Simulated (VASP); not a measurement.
# TePb (Fm-3m) in VASP: vibrations by perturbation theory with PBE

Aim: the vibrations by perturbation theory of TePb with PBE.

Everything below comes from runs of VASP 6.6.1. Logs are shortened: lines on timing, memory, paths and dates and some standing lists are left out, and cuts for length are marked.

## 1. The cell of the first run

The structure is cubic, space group Fm-3m (No. 225). Conventional cell: a = 6.547 Å, b = 6.547 Å, c = 6.547 Å, α = 90.00°, β = 90.00°, γ = 90.00°. Within 4.3 Å of Te (site symmetry m-3m) lie 6 Pb at 3.27 Å. Pb (site symmetry m-3m) has 6 Te at 3.27 Å within 4.3 Å.

## 2. Vibrations by perturbation theory, PBE (35.09 Å³/atom, zone-centre modes at volume x 0.99)

INCAR

```
PREC = Accurate
ENCUT = 520
EDIFF = 1E-8
ISMEAR = 0
SIGMA = 0.01
LREAL = False
LASPH = True
NELM = 60
ALGO = Normal
ISIF = 2
LWAVE = False
LCHARG = True
GGA = PE
IBRION = 8
NSW = 1
LEPSILON = True
```

KPOINTS

```
regular mesh
0
Gamma
  16 16 16
```

POSCAR

```
TePb
1.0
    0.0000000000      3.2737240853      3.2737240853
    3.2737240853      0.0000000000      3.2737240853
    3.2737240853      3.2737240853      0.0000000000
Te Pb
1 1
Direct
    0.5000000000      0.5000000000      0.5000000000
    0.0000000000      0.0000000000      0.0000000000
```

Potentials or basis: VASP PAW PBE potentials, release 64 (Te, Pb_d).

The run is started by

```
> cat potpaw_PBE.64/Te/POTCAR potpaw_PBE.64/Pb_d/POTCAR > POTCAR
> mpirun -np 1 vasp_std > vasp.out
```

OUTCAR:

```text
PREC = Accurate
   ENCUT = 520
   EDIFF = 1E-8
   ISMEAR = 0
   LREAL = False
   LASPH = True
   NELM = 60
   ISIF = 2
   GGA = PE
   IBRION = 8
   NSW = 1
   LEPSILON = True

 ion  position               nearest neighbor table
   1  0.500  0.500  0.500-   2 3.27   2 3.27   2 3.27   2 3.27   2 3.27   2 3.27
   2  0.000  0.000  0.000-   1 3.27   1 3.27   1 3.27   1 3.27   1 3.27   1 3.27

  LATTYP: Found a face centered cubic cell.
 ALAT       =     6.5474481706

  Lattice vectors:

 A1 = (   0.0000000000,   3.2737240853,   3.2737240853)
 A2 = (   3.2737240853,   0.0000000000,   3.2737240853)
 A3 = (   3.2737240853,   3.2737240853,   0.0000000000)

Analysis of symmetry for initial positions (statically):
=====================================================================
 Subroutine PRICEL returns:
 Original cell was already a primitive cell.

 Routine SETGRP: Setting up the symmetry group for a
 face centered cubic supercell.

 Subroutine GETGRP returns: Found 48 space group operations
 (whereof 48 operations were pure point group operations)
 out of a pool of 48 trial point group operations.

The static configuration has the point symmetry O_h .

Analysis of symmetry for dynamics (positions and initial velocities):
=====================================================================
 Subroutine PRICEL returns:
 Original cell was already a primitive cell.

 Routine SETGRP: Setting up the symmetry group for a
 face centered cubic supercell.

 Subroutine GETGRP returns: Found 48 space group operations
 (whereof 48 operations were pure point group operations)
 out of a pool of 48 trial point group operations.

The dynamic configuration has the point symmetry O_h .

 Subroutine INISYM returns: Found 48 space group operations
 (whereof 48 operations are pure point group operations),
 and found     1 'primitive' translations

----------------------------------------------------------------------------------------
[... 640 lines left out ...]

 MACROSCOPIC STATIC DIELECTRIC TENSOR (including local field effects in DFT)
 ------------------------------------------------------
          26.750892     0.000000    -0.000000
           0.000000    26.750892     0.000000
          -0.000000     0.000000    26.750892
 ------------------------------------------------------

 PIEZOELECTRIC TENSOR (including local field effects)  for field in x, y, z        (e  Angst)
          XX          YY          ZZ          XY          YZ          ZX
  --------------------------------------------------------------------------------
  x     0.00000     0.00000     0.00000     0.00000     0.00000     0.00000
  y     0.00000     0.00000     0.00000     0.00000     0.00000     0.00000
  z     0.00000     0.00000     0.00000     0.00000     0.00000     0.00000

 PIEZOELECTRIC TENSOR (including local field effects)  for field in x, y, z        (C/m^2)
          XX          YY          ZZ          XY          YZ          ZX
  --------------------------------------------------------------------------------
  x     0.00000     0.00000     0.00000     0.00000     0.00000     0.00000
  y     0.00000     0.00000     0.00000     0.00000     0.00000     0.00000
  z     0.00000     0.00000     0.00000     0.00000     0.00000     0.00000

 BORN EFFECTIVE CHARGES (including local field effects) (in |e|, cummulative output)
 ---------------------------------------------------------------------------------
 ion    1
    1    -5.74715     0.00000     0.00000
    2     0.00000    -5.74715     0.00000
    3     0.00000     0.00000    -5.74715
 ion    2
    1     5.74715     0.00000     0.00000
    2     0.00000     5.74715     0.00000
    3     0.00000     0.00000     5.74715

 INTERNAL STRAIN TENSOR FOR ION    2 for displacements in x,y,z  (eV/Angst):
          X           Y           Z          XY          YZ          ZX
  --------------------------------------------------------------------------------
  x     0.00000     0.00000     0.00000     0.00000     0.00000     0.00000
  y     0.00000     0.00000     0.00000     0.00000     0.00000     0.00000
  z     0.00000     0.00000     0.00000     0.00000     0.00000     0.00000

 SECOND DERIVATIVES (NOT SYMMETRIZED)
 ------------------------------------
               1X          1Y          1Z          2X          2Y          2Z
  1X    -0.291735    0.000000    0.000000    0.291735    0.000000    0.000000
  1Y     0.000000   -0.291735    0.000000    0.000000    0.291735    0.000000
  1Z     0.000000    0.000000   -0.291735    0.000000    0.000000    0.291735
  2X     0.292972    0.000000    0.000000   -0.292972    0.000000    0.000000
  2Y     0.000000    0.292972    0.000000    0.000000   -0.292972    0.000000
  2Z     0.000000    0.000000    0.292972    0.000000    0.000000   -0.292972

 Eigenvectors and eigenvalues of the dynamical matrix
 ----------------------------------------------------

   1 f  =    0.950973 THz     5.975141 2PiTHz   31.721050 cm-1     3.932907 meV
             X         Y         Z           dx          dy          dz
      3.273724  3.273724  3.273724     0.000000    0.786052    0.000000
      0.000000  0.000000  0.000000     0.000000   -0.618161    0.000000
[... 21 lines left out ...]
   6 f/i=    0.000978 THz     0.006146 2PiTHz    0.032629 cm-1     0.004046 meV
             X         Y         Z           dx          dy          dz
      3.273724  3.273724  3.273724     0.000000    0.000000   -0.618161
      0.000000  0.000000  0.000000     0.000000    0.000000   -0.786052

--------------------------------------------------------------------------------------------------------

 MACROSCOPIC STATIC DIELECTRIC TENSOR IONIC CONTRIBUTION
 ------------------------------------------------------
         291.344143     0.000000     0.000000
           0.000000   291.344143     0.000000
           0.000000     0.000000   291.344143
 ------------------------------------------------------

 ELASTIC MODULI CONTR FROM IONIC RELAXATION (kBar)
 Direction    XX          YY          ZZ          XY          YZ          ZX
 --------------------------------------------------------------------------------
 XX           0.0000      0.0000      0.0000      0.0000      0.0000      0.0000
 YY           0.0000      0.0000      0.0000      0.0000      0.0000      0.0000
 ZZ           0.0000      0.0000      0.0000      0.0000      0.0000      0.0000
 XY           0.0000      0.0000      0.0000      0.0000      0.0000      0.0000
 YZ           0.0000      0.0000      0.0000      0.0000      0.0000      0.0000
 ZX           0.0000      0.0000      0.0000      0.0000      0.0000      0.0000
 --------------------------------------------------------------------------------

 PIEZOELECTRIC TENSOR IONIC CONTR  for field in x, y, z        (C/m^2)
          XX          YY          ZZ          XY          YZ          ZX
  --------------------------------------------------------------------------------
  x     0.00000     0.00000     0.00000     0.00000     0.00000     0.00000
  y     0.00000     0.00000     0.00000     0.00000     0.00000     0.00000
  z     0.00000     0.00000     0.00000     0.00000     0.00000     0.00000
```

Wall time 36 min (1 thread of AMD EPYC 9R45 (Zen 5), shared host); peak memory 0.93 GiB.

What came out:

- Electronic dielectric tensor (diagonal): 26.75
- Born charges (mean of the diagonal): Te -5.75; Pb +5.75 e
- Highest phonon frequency at Γ, LO-TO splitting left out: 32 cm⁻¹

Phonon frequencies in cm⁻¹ (negative: imaginary):
```tsv
q point	frequencies
(0.000, 0.000, 0.000)	0 0 0 32 32 32
```

Electronic dielectric tensor:
```
26.75  0.00  0.00
 0.00 26.75  0.00
 0.00  0.00 26.75
```

Born effective charge tensors (e):
atom 1, Te
```
-5.75  0.00  0.00
 0.00 -5.75  0.00
 0.00  0.00 -5.75
```
atom 2, Pb
```
5.75 0.00 0.00
0.00 5.75 0.00
0.00 0.00 5.75
```

Caveat: the cell differs from its parent crystal (zone-centre modes at volume x 0.99); spin-orbit coupling is left out, which moves the levels of the heavy elements.
